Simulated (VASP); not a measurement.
# MgSc (P1) in VASP: single point with PBEsol

Aim: the single point of MgSc with PBEsol.

All numbers are computed with VASP 6.6.1; they aren't measurements. Logs are shortened: lines on timing, memory, paths and dates and some standing lists are left out, and cuts for length are marked.

## 1. The cell of the first run

The typed cell holds 4 atoms: a = 5.330 Å, b = 3.579 Å, c = 5.581 Å, α = 91.89°, β = 91.63°, γ = 88.91°.

## 2. Single point, PBEsol (atoms moved at random and the cell strained at random)

Input file INCAR:

```
ALGO = Normal ; EDIFF = 1E-7
ENCUT = 520 ; GGA = PS
ISIF = 2 ; ISMEAR = 0
LASPH = True ; LCHARG = False
LREAL = False ; LWAVE = False
NBANDS = 21 ; NELM = 100
PREC = Accurate ; SIGMA = 0.1
```

Input file KPOINTS:

```
k-points
0
Gamma
  8 10 8
```

Input file POSCAR:

```
MgSc
1.0
    5.3289589208      0.0511550112     -0.0762126488
    0.0330899422      3.5783544159     -0.0580755387
   -0.0784150792     -0.0923757448      5.5796126608
Mg Sc
2 2
Direct
    0.7467145506      0.5025573934      0.7968775573
    0.2522313356      0.4879296978      0.1969641833
    0.7572499173     -0.0192250563      0.2888626093
    0.2438061200      0.0287379650      0.7172956501
```

Potentials or basis: VASP PAW PBE potentials, release 64 (Mg, Sc_sv).

Launch:

```sh
$ cat potpaw_PBE.64/Mg/POTCAR potpaw_PBE.64/Sc_sv/POTCAR > POTCAR
$ mpirun -np 1 vasp_std > vasp.out
```

OUTCAR:

```text
EDIFF = 1E-7
   ENCUT = 520
   GGA = PS
   ISIF = 2
   ISMEAR = 0
   LASPH = True
   LREAL = False
   NELM = 100
   PREC = Accurate

 ion  position               nearest neighbor table
   1  0.747  0.503  0.797-   4 3.15   3 3.19   4 3.21   4 3.27   4 3.33   3 3.34   3 3.36   3 3.37
                             2 3.45   2 3.50
   2  0.252  0.488  0.197-   4 3.09   3 3.19   3 3.26   3 3.27   3 3.29   4 3.35   4 3.39   4 3.44
                             1 3.45   1 3.50
   3  0.757  0.981  0.289-   1 3.19   2 3.19   2 3.26   2 3.27   2 3.29   1 3.34   1 3.36   1 3.37

   4  0.244  0.029  0.717-   2 3.09   1 3.15   1 3.21   1 3.27   1 3.33   2 3.35   2 3.39   2 3.44

  LATTYP: Found a triclinic cell.
 ALAT       =     6.3629940149
 B/A-ratio  =     1.1954120994
 C/A-ratio  =     0.5624677034
 COS(alpha) =     0.0107766807
 COS(beta)  =     0.5464921411
 COS(gamma) =     0.5754560057

  Lattice vectors:

 A1 = (   5.2958689786,  -3.5271994047,  -0.0181371101)
 A2 = (   5.2505438416,  -0.0412207336,   5.5034000120)
 A3 = (  -0.0330899422,  -3.5783544159,   0.0580755387)

Analysis of symmetry for initial positions (statically):
=====================================================================
 Subroutine PRICEL returns:
 Original cell was already a primitive cell.

 Routine SETGRP: Setting up the symmetry group for a
 triclinic supercell.

 Subroutine GETGRP returns: Found  1 space group operations
 (whereof  1 operations were pure point group operations)
 out of a pool of  2 trial point group operations.

The static configuration has the point symmetry C_1 .

Analysis of symmetry for dynamics (positions and initial velocities):
=====================================================================
 Subroutine PRICEL returns:
 Original cell was already a primitive cell.

 Routine SETGRP: Setting up the symmetry group for a
 triclinic supercell.

 Subroutine GETGRP returns: Found  1 space group operations
 (whereof  1 operations were pure point group operations)
 out of a pool of  2 trial point group operations.

The dynamic configuration has the point symmetry C_1 .

 Subroutine INISYM returns: Found  1 space group operations
 (whereof  1 operations are pure point group operations),
 and found     1 'primitive' translations

----------------------------------------------------------------------------------------

                                     Primitive cell

  volume of cell :     106.3381

  direct lattice vectors                    reciprocal lattice vectors
     5.328958921  0.051155011 -0.076212649     0.187707497 -0.001693419  0.002609978
     0.033089942  3.578354416 -0.058075539    -0.002617922  0.279556792  0.004591534
    -0.078415079 -0.092375745  5.579612661     0.002536672  0.002886643  0.179307352

  length of vectors
     5.329749373  3.578978631  5.580928207     0.187733279  0.279606752  0.179348526

  position of ions in fractional coordinates (direct lattice)
     0.746714551  0.502557393  0.796877557
     0.252231336  0.487929698  0.196964183
     0.757249917  0.980774944  0.288862609
     0.243806120  0.028737965  0.717295650

  ion indices of the primitive-cell ions
   primitive index   ion index
                 1           1
                 2           2
                 3           3
                 4           4

----------------------------------------------------------------------------------------

 KPOINTS: k-points

Automatic generation of k-mesh.
 Grid dimensions read from file:
 generate k-points for:    8   10    8

 Generating k-lattice:

  Cartesian coordinates                     Fractional coordinates (reciprocal lattice)
     0.023463437 -0.000211677  0.000326247     0.125000000  0.000000000 -0.000000000
    -0.000261792  0.027955679  0.000459153     0.000000000  0.100000000  0.000000000
     0.000317084  0.000360830  0.022413419     0.000000000 -0.000000000  0.125000000

  Length of vectors
     0.023466660  0.027960675  0.022418566

  Shift w.r.t. Gamma in fractional coordinates (k-lattice)
     0.000000000  0.000000000  0.000000000

 Subroutine IBZKPT returns following result:
 ===========================================

 Found    324 irreducible k-points:

 Following reciprocal coordinates:
            Coordinates               Weight
  0.000000  0.000000  0.000000      1.000000
  0.125000  0.000000 -0.000000      2.000000
  0.250000  0.000000 -0.000000      2.000000
  0.375000  0.000000 -0.000000      2.000000
  0.500000  0.000000 -0.000000      1.000000
  0.000000  0.100000  0.000000      2.000000
[... 16 lines left out ...]
  0.125000  0.300000  0.000000      2.000000
  0.250000  0.300000 -0.000000      2.000000
 [... further k-points ...]
   k-points           NKPTS =    324   k-points in BZ     NKDIM =    324   number of bands    NBANDS=     21
   number of dos      NEDOS =    301   number of ions     NIONS =      4
   total plane-waves  NPLWV =  47040
   dimension x,y,z NGX =    40 NGY =   28 NGZ =   42
   dimension x,y,z NGXF=    80 NGYF=   56 NGZF=   84
   ions per type =               2   2
   NGX,Y,Z   is equivalent  to a cutoff of  12.48, 13.01, 12.51 a.u.
   NGXF,Y,Z  is equivalent  to a cutoff of  24.95, 26.01, 25.02 a.u.
 SYSTEM =  unknown system
   PREC   = accura    normal or accurate (medium, high low for compatibility)
   ISTART =      0    job   : 0-new  1-cont  2-samecut
   ICHARG =      2    charge: 1-file 2-atom 10-const
   ISPIN  =      1    spin polarized calculation?
   LNONCOLLINEAR =      F non collinear calculations
   LSORBIT =      F    spin-orbit coupling
   LASPH  =      T    aspherical Exc in radial PAW
   ENCUT  =  520.0 eV  38.22 Ry    6.18 a.u.   9.91  6.65 10.38*2*pi/ulx,y,z
   NELM   =    100;   NELMIN=  2; NELMDL= -5     # of ELM steps
   EDIFF  = 0.1E-06   stopping-criterion for ELM
   LREAL  =      F    real-space projection
   EDIFFG = 0.1E-05   stopping-criterion for IOM
   NSW    =      0    number of steps for IOM
   IBRION =     -1    ionic relax: 0-MD 1-quasi-New 2-CG
   NFREE  =      0    steps in history (QN), initial steepest desc. (CG)
   ISIF   =      2    stress and relaxation
   ISYM   =      2    0-nonsym 1-usesym 2-fastsym
   POTIM  = 0.5000    time-step for ionic-motion
   TEBEG  =    0.0;   TEEND  =   0.0 temperature during run
   PSTRESS=    0.0 pullay stress
   NELECT =      26.0000    total number of electrons
   NUPDOWN=      -1.0000    fix difference up-down
   EMIN   =  10.00;   EMAX   =-10.00  energy-range for DOS
   EFERMI =   0.00;   METHOD = LEGACY
   ISMEAR =     0;   SIGMA  =   0.10  broadening in eV -4-tet -1-fermi 0-gaus
   EFERMI_NEDOS =   21; number of points for ismear=-14 and -15
   IALGO  =     38    algorithm
   IMIX   =      4    mixing-type and parameters
     AMIX     =   0.40;   BMIX     =  1.00
     AMIX_MAG =   1.60;   BMIX_MAG =  1.00
  volume/ion in A,a.u.               =      26.58       179.40
  Fermi-wavevector in a.u.,A,eV,Ry     =   1.023693  1.934499 14.258180  1.047947
  Thomas-Fermi vector in A             =   2.157440
   LORBIT       =      0    0 simple, 1 ext, 2 COOP (PROOUT), +10 PAW based schemes
   GGA     = PS    functional components
   LHFCALC =     F    Hartree Fock is set to
   AEXX    =    0.0000 exact exchange contribution
   IVDW    =     0    specifies the selected vdW correction
   LEPSILON=     F    determine dielectric tensor
   LRPA    =     F    only Hartree local field effects (RPA)
 non-spin polarized calculation
 Gauss-broadening in eV      SIGMA  =   0.10
  energy-cutoff  :      520.00
  volume of cell :      106.34
 maximum number of plane-waves:      2887
   NGX = 19   NGY = 13   NGZ = 21

 number of electron      25.9999996 magnetization

 Free energy of the ion-electron system (eV)
  ---------------------------------------------------
  ext. energy  EPLUGINS =         0.00000000
  ---------------------------------------------------
  free energy    TOTEN  =       -16.35205650 eV

  energy without entropy =      -16.32078977  energy(sigma->0) =      -16.33642313

 E-fermi :   2.4146     XC(G=0):  -8.9011

 val. band max:        2.4120000920   @ k =  -0.1250  -0.2000   0.3750
 cond. band min:       2.4150432962   @ k =  -0.0000   0.1000   0.2500
 fundamental gap:      0.0030432042
 Fermi energy:         2.4146406678

 k-point     1 :       0.0000    0.0000    0.0000
  band No.  band energies     occupation
      1     -47.5539      2.00000
      2     -47.5343      2.00000
      3     -26.2716      2.00000
      4     -26.2595      2.00000
      5     -26.2251      2.00000
      6     -26.2098      2.00000
[... 13 lines left out ...]
     20       4.5404      0.00000
     21       4.5645      0.00000

 k-point     2 :       0.1250    0.0000   -0.0000
  band No.  band energies     occupation
      1     -47.5538      2.00000
      2     -47.5343      2.00000
      3     -26.2710      2.00000
      4     -26.2593      2.00000
      5     -26.2254      2.00000
      6     -26.2106      2.00000
[... 13 lines left out ...]
     20       4.4992      0.00000
     21       4.5971      0.00000

 k-point     3 :       0.2500    0.0000   -0.0000
  band No.  band energies     occupation
      1     -47.5536      2.00000
      2     -47.5345      2.00000
      3     -26.2694      2.00000
      4     -26.2587      2.00000
      5     -26.2261      2.00000
      6     -26.2127      2.00000
[... 13 lines left out ...]
     20       4.4322      0.00000
     21       4.6505      0.00000
[... 457 lines left out ...]
 k-point    23 :       0.1250    0.3000    0.0000
  band No.  band energies     occupation
      1     -47.5499      2.00000
      2     -47.5305      2.00000
      3     -26.2652      2.00000
      4     -26.2537      2.00000
      5     -26.2438      2.00000
      6     -26.2241      2.00000
[... 13 lines left out ...]
     20       4.5962      0.00000
     21       5.0800      0.00000

 k-point    24 :       0.2500    0.3000   -0.0000
  band No.  band energies     occupation
      1     -47.5497      2.00000
      2     -47.5307      2.00000
      3     -26.2637      2.00000
      4     -26.2532      2.00000
      5     -26.2433      2.00000
      6     -26.2245      2.00000
[... 13 lines left out ...]
     20       4.3716      0.00000
     21       5.3524      0.00000

 [... further k-points ...]

------------------------ aborting loop because EDIFF is reached ----------------------------------------

  FORCE on cell =-STRESS in cart. coord.  units (eV):
  Direction    XX          YY          ZZ          XY          YZ          ZX
  --------------------------------------------------------------------------------------
  -------------------------------------------------------------------------------------
  Total       -3.4127642     -3.8478138     -4.4599738     -0.4214781      0.9813065      0.2110110
  in kB      -51.4194926    -57.9743050    -67.1976076     -6.3503339     14.7851647      3.1792642
  external PRESSURE =     -58.8638018 kB  Pullay stress =       0.0000000 kB

 VOLUME and BASIS-vectors are now :
 -----------------------------------------------------------------------------
  energy-cutoff  :      520.00
  volume of cell :      106.34
      direct lattice vectors                 reciprocal lattice vectors
     5.328958921  0.051155011 -0.076212649     0.187707497 -0.001693419  0.002609978
     0.033089942  3.578354416 -0.058075539    -0.002617922  0.279556792  0.004591534
    -0.078415079 -0.092375745  5.579612661     0.002536672  0.002886643  0.179307352

 POSITION                                       TOTAL-FORCE (eV/Angst)
 -----------------------------------------------------------------------------------
      3.93335      1.76291      4.36017        -0.011001      0.031730     -0.124515
      1.34483      1.74069      1.05142         0.028075      0.148445      0.298928
      4.04516      3.52161      1.49707        -0.070763      0.125112      0.110884
      1.24394      0.04905      3.98198         0.053689     -0.305287     -0.285298
 -----------------------------------------------------------------------------------
    total drift:                                0.000204      0.000007     -0.000456

  FREE ENERGIE OF THE ION-ELECTRON SYSTEM (eV)
  ---------------------------------------------------
  free  energy   TOTEN  =       -16.3520564958 eV

  energy  without entropy=      -16.3207897724  energy(sigma->0) =      -16.33642313
```

Run time: 5.8 min. Hardware: 1 thread of AMD EPYC 9R45 (Zen 5), shared host; peak memory 0.69 GiB.

What came out:

```
Free energy            : -16.3521 eV
Pressure               : -5.9 GPa
Largest force          : 0.421 eV/Å
Band gap on the k mesh : zero (bands 13 and 14 overlap by 0.85 eV)
```

Forces on the atoms (eV/Å):
```
Mg  -0.011  0.032 -0.125
Mg   0.028  0.148  0.299
Sc  -0.071  0.125  0.111
Sc   0.054 -0.305 -0.285
```

Caveat: the cell differs from its parent crystal (atoms moved at random and the cell strained at random); the cell stands under tension; the PAW data sets were made with another functional, which shifts forces and pressure a little.
